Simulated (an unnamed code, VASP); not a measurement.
# SnO2 (Cassiterite): VASP beside the unnamed code, part 2 of 2

One calculation is typed for both programs; each brings its own data sets and cutoff. How far apart do they land? The cell is taken from a series of VASP runs on this material, whose earlier steps may have relaxed, scaled or displaced it; both programs get it as it stands.

VASP 6.6.1 and the unnamed code.

So far: The starting structure; VASP: zone-centre phonons, LDA.

### Step 3. The unnamed code: zone-centre phonons, LDA

Level of this step: the unnamed code beside VASP: Kohn-Sham DFT, plane waves, LDA (unnamed code).

The unnamed code runs on its default PAW (the set named soft_2) files.

The same cell, functional (in two slightly different forms), mesh and smearing now go to the unnamed code, which takes its cutoff from its data sets.

input.yaml reads:

```yaml
crystal:
  lattice:
    - [4.738, 0.0, 0.0]
    - [0.0, 4.738, 0.0]
    - [0.0, 0.0, 3.1865]
  atoms:
    - { symbol: Sn, position: [0.5, 0.5, 0.5] }
    - { symbol: Sn, position: [0.0, 0.0, 0.0] }
    - { symbol: O, position: [0.8059365171, 0.1940634829, 0.5] }
    - { symbol: O, position: [0.6940634829, 0.6940634829, 0.0] }
    - { symbol: O, position: [0.1940634829, 0.8059365171, 0.5] }
    - { symbol: O, position: [0.3059365171, 0.3059365171, 0.0] }
hamiltonian:
  xc: lda
  pseudopotentials: { kind: paw }
kpoints:
  mp_grid: { grid: [6, 6, 6] }
scf:
  occupations: { method: gaussian, width: 0.03 }
phonons:
  method: dfpt
  qpoints: [[0, 0, 0]]
```

Launch:

```
dft run input.yaml --threads 4 --pin off --max-ram 9216MiB --backend cpu --events-out ev --progress --plain --runs-dir out
```

Numbers of over 12 decimals in the logs are rounded to 6 here.

The program printed:

```text
zone centre: on kpoints.mp_grid the ground state, and the responses unless they are solved on pairs of k-points, stand on 80 of the mesh's 216 k-points, reduced under 2 symmetry operations, with k and −k counted as one. Each operation leaves every solved displacement unchanged or reverses it
Engine: dft, aarch64-unknown-linux-gnu
Pseudopotentials: kind: paw
Pseudopotential: Sn, paw, valence charge 14, recommended cutoff 420 eV (normal), Sn.paw
Pseudopotential: O, paw, valence charge 6, recommended cutoff 420 eV (normal), O.paw
Functional definition: SPW92
  exchange = slater_x
  correlation = pw_c
Crystal: 6 atoms, lattice volume = 71.533 Å³
Basis set: ecut = 420 eV, 1411 PW (Γ), exchange–correlation on 64×64×48 points (8 copies of the dense FFT grid, shifted against one another)
Bands: 32, of which v1, the nominal top of the filled ones, is band 26 counted from 1 (25 counted from 0)
Symmetry: 16 space group operations
k-points: 80 of 216 (irreducible under 2 space group operations, time reversal used)
Non-local potential: Sn, projectors of the file, l = 0: 2, l = 1: 2, l = 2: 2, l = 3: 2
Non-local potential: O, projectors of the file, l = 0: 2, l = 1: 2, l = 2: 1
PAW form: soft (Blöchl's): semilocal exchange-correlation on the pseudo side does not see the compensation charge
PAW frozen core: Sn, regenerated for the run's functional, and the local potential with it (the file was generated under x = pbe(κ = 0.804, μ = 0.219515), c = pbe(β = 0.066725))
PAW frozen core: O, regenerated for the run's functional, and the local potential with it (the file was generated under x = pbe(κ = 0.804, μ = 0.219515), c = pbe(β = 0.066725))
PAW one-centre angular grid: Sn, 590 points (default); XC on 64 Gauss nodes
PAW one-centre angular grid: O, 110 points (default); XC on 64 Gauss nodes
Initial density: superposition of atomic densities (neutral atoms: chi_scale 0, normalization atom), corrected by the library's trained network
Initial wavefunctions: pseudopotential atomic-orbital guess
Functional: x = slater, c = lda
SCF iter   1: F=—  HF=-13980.424752 eV  |F-HF|=—  |Δ(HF+E_count)|=         —  Δρ=1.88e-2  dr2=2.12e-1  ethr=1.77e-3  ⟨swp⟩=6.3  Hψ=11368  notcnv=0  defer=2
preconditioner: auto → Resta (q_TF=auto, 2.587 Å⁻¹)  ε∞=3.7  [insulator: Δε(μ)=0.938 eV  Ē_g=19.406 eV  σ=0.030 eV  W_gap=1.00  n_scr=18 (ndim 8)  ℏωp=31.7 eV  f_vac=0.027  D(μ)=0.00/eV (n_scr^D=0)  ε∞_Penn≈3.7]
SCF iter   2: F=—  HF=-13980.363347 eV  |F-HF|=—  |Δ(HF+E_count)|=   6.14e-2  Δρ=4.92e-3  dr2=6.85e-3  ethr=4.08e-4  ⟨swp⟩=2.4  Hψ=4440  notcnv=0  defer=142
SCF iter   3: F=—  HF=-13980.360960 eV  |F-HF|=—  |Δ(HF+E_count)|=   2.39e-3  Δρ=2.11e-3  dr2=1.72e-3  ethr=1.32e-5  ⟨swp⟩=2.0  Hψ=4755  notcnv=0  defer=142
SCF iter   4: F=—  HF=-13980.360399 eV  |F-HF|=—  |Δ(HF+E_count)|=   5.60e-4  Δρ=3.80e-4  dr2=6.83e-5  ethr=3.31e-6  ⟨swp⟩=2.0  Hψ=4307  notcnv=0  defer=142
SCF iter   5: F=—  HF=-13980.360395 eV  |F-HF|=—  |Δ(HF+E_count)|=   4.00e-6  Δρ=7.18e-5  dr2=2.78e-6  ethr=1.31e-7  ⟨swp⟩=1.0  Hψ=2418  notcnv=0  defer=142
SCF iter   6: F=—  HF=-13980.360395 eV  |F-HF|=—  |Δ(HF+E_count)|=   7.80e-8  Δρ=8.36e-6  dr2=6.85e-8  ethr=5.35e-9  ⟨swp⟩=2.5  Hψ=3588  notcnv=0  defer=142
SCF iter   7: F=—  HF=-13980.360395 eV  |F-HF|=—  |Δ(HF+E_count)|=   1.38e-8  Δρ=1.55e-6  dr2=1.76e-9  ethr=1.32e-10  ⟨swp⟩=2.7  Hψ=4916  notcnv=0  defer=142
SCF iter   8: F=—  HF=-13980.360395 eV  |F-HF|=—  |Δ(HF+E_count)|=  2.98e-10  Δρ=3.32e-7  dr2=7.69e-11  ethr=3.38e-12  ⟨swp⟩=2.3  Hψ=3712  notcnv=0  defer=142
SCF iter   9: F=-13980.360395 eV  HF=-13980.360395 eV  |F-HF|=0.00e0  |Δ(HF+E_count)|=  7.28e-12  Δρ=4.90e-8  dr2=1.48e-12  ethr=1.00e-12  ⟨swp⟩=11.1  Hψ=13531  notcnv=0
SCF 1 converged in 9 iterations: F = -13980.360395 eV  dr2 = 1.48e-12
  greatest PAW one-centre occupation: 0.998 electrons in one spin orbital (limit 2), on the Sn atom at site 0 (counted from 0), in its partial waves of l = 2
DFPT response loops at Γ: preconditioner auto → Resta (q_TF=auto, 2.587 Å⁻¹)  ε∞=7.4 (no band partly filled); β = 1.00, the filter's whole step (`scf.mixing.beta` (0.50) is not read by the response loops at its default; to damp them type it under 1.00, their step now; it binds the ground state too); Broyden in place of MSR1
SCF converged after 9 iterations
Free energy (F): -13980.360395 eV
Harris-Foulkes:  -13980.360395 eV  (|F-HF|=0.00e0)
Internal energy: -13980.360395 eV  (E = F + TS)
E sigma→0 (E₀):  -13980.360395 eV
Fermi energy:    9.718530 eV
--- Per-component energies (eV) ---
  E_band       = -131.513421
  E_kinetic    = 1080.956825
  E_local      = -2864.256157  (includes V_loc(G=0)·N_el)
  E_nonlocal   = 150.960577
  E_hartree    = 1479.864081
  E_xc         = -1041.910137
  E_vxc        = -564.310698  (∫ρ·V_xc dr)
  E_paw        = -8602.612075  (= ΣΔE_a)
  E_vpaw       = -894.602351  (= ΣTr[D̂ρ^β])
  E_aug_tail   = 0.010188  (compensation charges beyond the density's cutoff)
  E_ewald      = -4184.611180
  E_core_change = 1.237482  (= ΣΔE_core)
  E_smearing   = -0.000000  (= −TS)
  E_closure    = 0.000000  (closes the sum)
  Σ components = -13980.360395   (vs F -13980.360395, Δ=0.00e0)
--- Band table (eV; the first three rows and the last of 80) ---
  k-point 0: bands = [... 22 lower, 7.8986, 8.3612, 8.3612, 9.1641, 10.2730, 15.1090, 15.2582, 15.2582, ... 2 higher]
  k-point 1: bands = [... 22 lower, 6.9666, 8.3805, 8.3805, 8.9265, 11.7685, 15.6089, 16.3500, 16.3500, ... 2 higher]
  k-point 2: bands = [... 22 lower, 6.6815, 8.1483, 8.1483, 8.2880, 13.7798, 15.8897, 17.7277, 18.3340, ... 2 higher]
  k-point 79: bands = [... 22 lower, 8.1812, 8.1812, 8.3167, 8.3167, 13.8040, 13.8040, 17.8016, 17.8016, ... 2 higher]
--- Phonons (Γ-DFPT): 4 representative perturbations + reference, on 80 of 216 k-points (Σ response iterations 12) ---
  k mesh reduced under 2 symmetry operations, with k and −k counted as one. Each operation leaves every solved displacement unchanged or reverses it
  ASR residual: 2.858e-5 → 0.000e0 eV/Å²; symmetrization residual: 2.470e-6 eV/Å²
  ASR residual per site (eV/Å²): 2.86e-5 2.86e-5 2.64e-5 2.64e-5 2.64e-5 2.64e-5
  Γ frequencies (cm⁻¹): 0.00 0.00 0.00 108.14 145.79 225.06 225.06 278.02 278.02 347.42 457.45 463.00 463.00 554.35 590.05 590.05 619.46 747.78
  non-analytic LO–TO correction: not included (Born effective charges unavailable; polar crystals: no LO–TO splitting at Γ)
--- Phonons (arbitrary-q DFPT): 1 explicit q-point ---
  q = [0, 0, 0] (of the zone-centre solve; hermiticity 2.07e-7, symmetrization 9.36e-14): -0.00 -0.00 -0.00 108.14 145.79 225.06 225.06 278.02 278.02 347.42 457.45 463.00 463.00 554.35 590.05 590.05 619.46 747.78
  sum rule: each row above includes the acoustic sum rule's correction from the zone centre's row sums; it moved no ω² by more than (0.72 cm⁻¹)²
```

It took 26 s on 4 threads of Arm Neoverse V1, shared host; peak memory 0.88 GiB.

### Step 4. Comparison

Known differences besides the potentials themselves: the two LDA forms differ slightly; the cutoff is 420 eV in the unnamed code and 520 eV in VASP; VASP's log shows a relativistic correction to its local exchange, the unnamed code's none; VASP uses finite displacements, the unnamed code perturbation theory. Total energies have different zeros and are not compared.

The two programs side by side:

```csv
quantity,unnamed code,VASP,difference
optical mode 1 (cm⁻¹),108.1,101.3,+6.73 %
optical mode 2 (cm⁻¹),145.8,146.6,-0.56 %
optical mode 3 to 4 (cm⁻¹),225.1,224.1,+0.42 %
optical mode 5 to 6 (cm⁻¹),278.0,280.1,-0.73 %
optical mode 7 (cm⁻¹),347.4,347.2,+0.07 %
optical mode 8 (cm⁻¹),457.4,464.6,-1.55 %
optical mode 9 to 10 (cm⁻¹),463.0,467.6,-0.99 %
optical mode 11 (cm⁻¹),554.4,560.6,-1.12 %
optical mode 12 to 13 (cm⁻¹),590.0,599.0,-1.50 %
optical mode 14 (cm⁻¹),619.5,626.0,-1.05 %
optical mode 15 (cm⁻¹),747.8,753.3,-0.74 %
```

Modes are paired by rising frequency and degeneracy, not by their patterns, so a pair may still set unlike modes beside each other.

### Step 5. The unnamed code: relaxation of cell and atoms, r2SCAN

The relaxed volume is the usual yardstick between codes: its relative difference is about their pressure difference at one cell divided by the bulk modulus. The cell compared in this pair holds 72.87 Å³, against 71.53 Å³ for the pair before.

The cell is taken from a series of VASP runs on this material, whose earlier steps may have relaxed, scaled or displaced it; both programs get it as it stands.

input.yaml reads:

```yaml
crystal:
  lattice:
    - [4.766272423, 0.0, 0.0]
    - [0.0, 4.766272423, 0.0]
    - [0.0, 0.0, 3.2078208454]
  atoms:
    - { symbol: Sn, position: [0.5, 0.5, 0.5] }
    - { symbol: Sn, position: [0.0, 0.0, 0.0] }
    - { symbol: O, position: [0.8058593341, 0.1941406659, 0.5] }
    - { symbol: O, position: [0.6941406659, 0.6941406659, 0.0] }
    - { symbol: O, position: [0.1941406659, 0.8058593341, 0.5] }
    - { symbol: O, position: [0.3058593341, 0.3058593341, 0.0] }
hamiltonian:
  xc: r2scan
  pseudopotentials: { kind: paw }
kpoints:
  mp_grid: { grid: [6, 6, 6] }
scf:
  occupations: { method: gaussian, width: 0.03 }
relax:
  f_tol: 0.01
  max_steps: 60
  cell: { stress_tol: 0.05 }
output:
  forces: true
  stress: true
```

The program printed:

```text
[...]
Crystal: 6 atoms, lattice volume = 72.873 Å³
Basis set: ecut = 500 eV, 1883 PW (Γ), exchange–correlation on 144×144×96 points (64 copies of the dense FFT grid, shifted against one another)
Bands: 32, of which v1, the nominal top of the filled ones, is band 26 counted from 1 (25 counted from 0)
Symmetry: 16 space group operations
[...]
k-points: 40 of 216
[...]
cell:  # Å, volume = 72.5088 Å³
    - [4.759472, 0, 0.0]
    - [0, 4.759472, 0.0]
    - [0.0, 0.0, 3.200909]
  atoms:
    - { symbol: Sn, position: [0.5, 0.5, 0.5] }
    - { symbol: Sn, position: [0, 0, 0.0] }
    - { symbol: O, position: [0.805859, 0.194141, 0.5] }
    - { symbol: O, position: [0.694141, 0.694141, 0.0] }
    - { symbol: O, position: [0.194141, 0.805859, 0.5] }
    - { symbol: O, position: [0.305859, 0.305859, 0.0] }
[key lines of the parts left out:]
SCF converged after 5 iterations
Free energy (F): -14352.427628 eV
Fermi energy:    9.767629 eV
P = ⅓ Tr σ = 0.0140 GPa (0.140 kbar)
```

Wall time 9.1 s (4 threads); peak memory 0.54 GiB; 34 s of CPU time.

### Step 6. VASP: relaxation of cell and atoms, r2SCAN

The same cell, functional, mesh and smearing now go to VASP, with its own data sets and cutoff.

INCAR reads:

```
SYSTEM = SnO2
PREC = Accurate
ENCUT = 520
EDIFF = 1E-07
NELM = 100
ISMEAR = 0
SIGMA = 0.03
LREAL = .FALSE.
ALGO = Normal
METAGGA = R2SCAN
LASPH = .TRUE.
NBANDS = 32
LORBIT = 11
LWAVE = .FALSE.
LCHARG = .FALSE.
KPAR = 8
IBRION = 2
NSW = 50
ISIF = 3
EDIFFG = -0.002
```

POSCAR reads:

```
SnO2
1.0
    4.7662724230      0.0000000000      0.0000000000
    0.0000000000      4.7662724230      0.0000000000
    0.0000000000      0.0000000000      3.2078208454
Sn O
2 4
Direct
    0.5000000000      0.5000000000      0.5000000000
    0.0000000000      0.0000000000      0.0000000000
    0.8058593341      0.1941406659      0.5000000000
    0.6941406659      0.6941406659      0.0000000000
    0.1941406659      0.8058593341      0.5000000000
    0.3058593341      0.3058593341      0.0000000000
```

KPOINTS reads:

```
Automatic mesh
0
Gamma
6 6 6
0 0 0
```

Potentials, in the order of the species: Sn_d and O (PBE family, release 64).

Launch:

```
mpirun -np 8 vasp_std
```

The program printed:

```text
[banner, memory and clock lines left out]
running    8 mpi-ranks, on    1 nodes
[...]
[... a notice as in an earlier step ...]

|                                                                             |
|               ----> ADVICE to this user running VASP <----                  |
|                                                                             |
|     You enforced a specific xc type in the INCAR file but a different       |
|     [... a line on the potential file left out ...]
|     I HOPE YOU KNOW WHAT YOU ARE DOING!                                     |
|                                                                             |

 LDA part: xc-table for (None), standard interpolation
 POSCAR, INCAR and KPOINTS ok, starting setup
[...]
entering main loop
       N       E                     dE             d eps       ncg     rms          rms(c)
DAV:   1     0.599144510378E+03    0.59914E+03   -0.26623E+04  2800   0.258E+03
DAV:   2    -0.654416941857E+01   -0.60569E+03   -0.58019E+03  2904   0.675E+02
DAV:   3    -0.987967137995E+02   -0.92253E+02   -0.91407E+02  2936   0.225E+02
DAV:   4    -0.103258330516E+03   -0.44616E+01   -0.44419E+01  3096   0.540E+01
[...]
DAV:  16    -0.846311624837E+02   -0.32256E-06   -0.13693E-07  2304   0.338E-03    0.231E-03
DAV:  17    -0.846311626604E+02   -0.17674E-06   -0.15870E-07  2120   0.310E-03    0.539E-04
DAV:  18    -0.846311626763E+02   -0.15900E-07   -0.28174E-08  1776   0.121E-03
   1 F= -.84631163E+02 E0= -.84631163E+02  d E =-.846312E+02
[...]
reached required accuracy - stopping structural energy minimisation
```

OUTCAR, selected parts (step 6):

```text
  Total       -0.0045196     -0.0045196     -0.0096830     -0.0000000      0.0000000      0.0000000
  in kB       -0.0993669     -0.0993669     -0.2128883     -0.0000000      0.0000000      0.0000000
  external PRESSURE =      -0.1372074 kB  Pullay stress =       0.0000000 kB

 POSITION                                       TOTAL-FORCE (eV/Angst)
 -----------------------------------------------------------------------------------
      2.38314      2.38314      1.60391         0.000000      0.000000      0.000000
      0.00000      0.00000      0.00000         0.000000      0.000000      0.000000
      3.84095      0.92533      1.60391         0.000405     -0.000405      0.000000
      3.30846      3.30846      0.00000        -0.000405     -0.000405      0.000000
      0.92533      3.84095      1.60391        -0.000405      0.000405     -0.000000
      1.45781      1.45781      0.00000         0.000405      0.000405     -0.000000
 -----------------------------------------------------------------------------------
    total drift:                                0.000000      0.000000      0.000000

  FREE ENERGIE OF THE ION-ELECTRON SYSTEM (eV)
  ---------------------------------------------------
  free  energy   TOTEN  =       -84.6311626763 eV

  energy  without entropy=      -84.6311626763  energy(sigma->0) =      -84.63116268

 reached required accuracy - stopping structural energy minimisation

[... 1 part as in an earlier step ...]

[... 2 further parts left out ...]
[key lines of the parts left out:]
E-fermi :   5.6809
```

### Step 7. Comparison

What differs besides the data sets and the points named for the pairs above, as far as they apply: VASP keeps PBE cores, the unnamed code makes them for the functional; both relaxations stop at a tolerance, which leaves soft axes loose, and VASP keeps its plane-wave basis; the cutoff is 500 eV in the unnamed code and 520 eV in VASP; the unnamed code adds a Pulay correction to the stress that steers its cell, VASP none. Total energies have different zeros and are not compared.

Compared:

```csv
quantity,unnamed code,VASP,difference
volume (Å³),72.51,72.87,-0.50 %
"edge a after relaxation, in the typed setting (Å)",4.760,4.766,-0.14 %
"edge c after relaxation, in the typed setting (Å)",3.201,3.208,-0.22 %
```

The walks stopped with 0.01 GPa left in the unnamed code and -0.01 GPa in VASP; each walk ends within a tolerance, so the volume difference is uncertain by about these residues over the bulk modulus, most in soft cells.

### Step 8. Results

- r.m.s. difference of the optical zone-centre modes, each program's sorted by frequency (zone-centre phonons, LDA): 5.3 cm⁻¹
- difference in optical mode 1 (zone-centre phonons, LDA): +6.7 %
- difference in volume (relaxation of cell and atoms, r2SCAN): -0.50 %

What this shows: The difference in volume is -0.50 % (relaxation of cell and atoms, r2SCAN), within the 1.2 % picked in this series as the mark of a large difference, as far as the stopping tolerances let one tell. Among the rows given in per cent, the largest difference of the zone-centre phonons, LDA pair is in optical mode 1, +6.7 %. 1 further run of this series is not shown here. How closely two codes agree says nothing of how well the functional describes the real material.

[Lines on the potential files, build, host, timing and source positions are cut from VASP's logs without a mark.]

[Logs are printed without paths, hosts, clocks, repeated set-up lines and the standing remarks that a program may print on its own settings, such as how far it seeks lower states.]

[Hosts, paths, dates, database ids (printed as entryN), source tags and the programs' standing remarks are cut or masked in the printed files.]
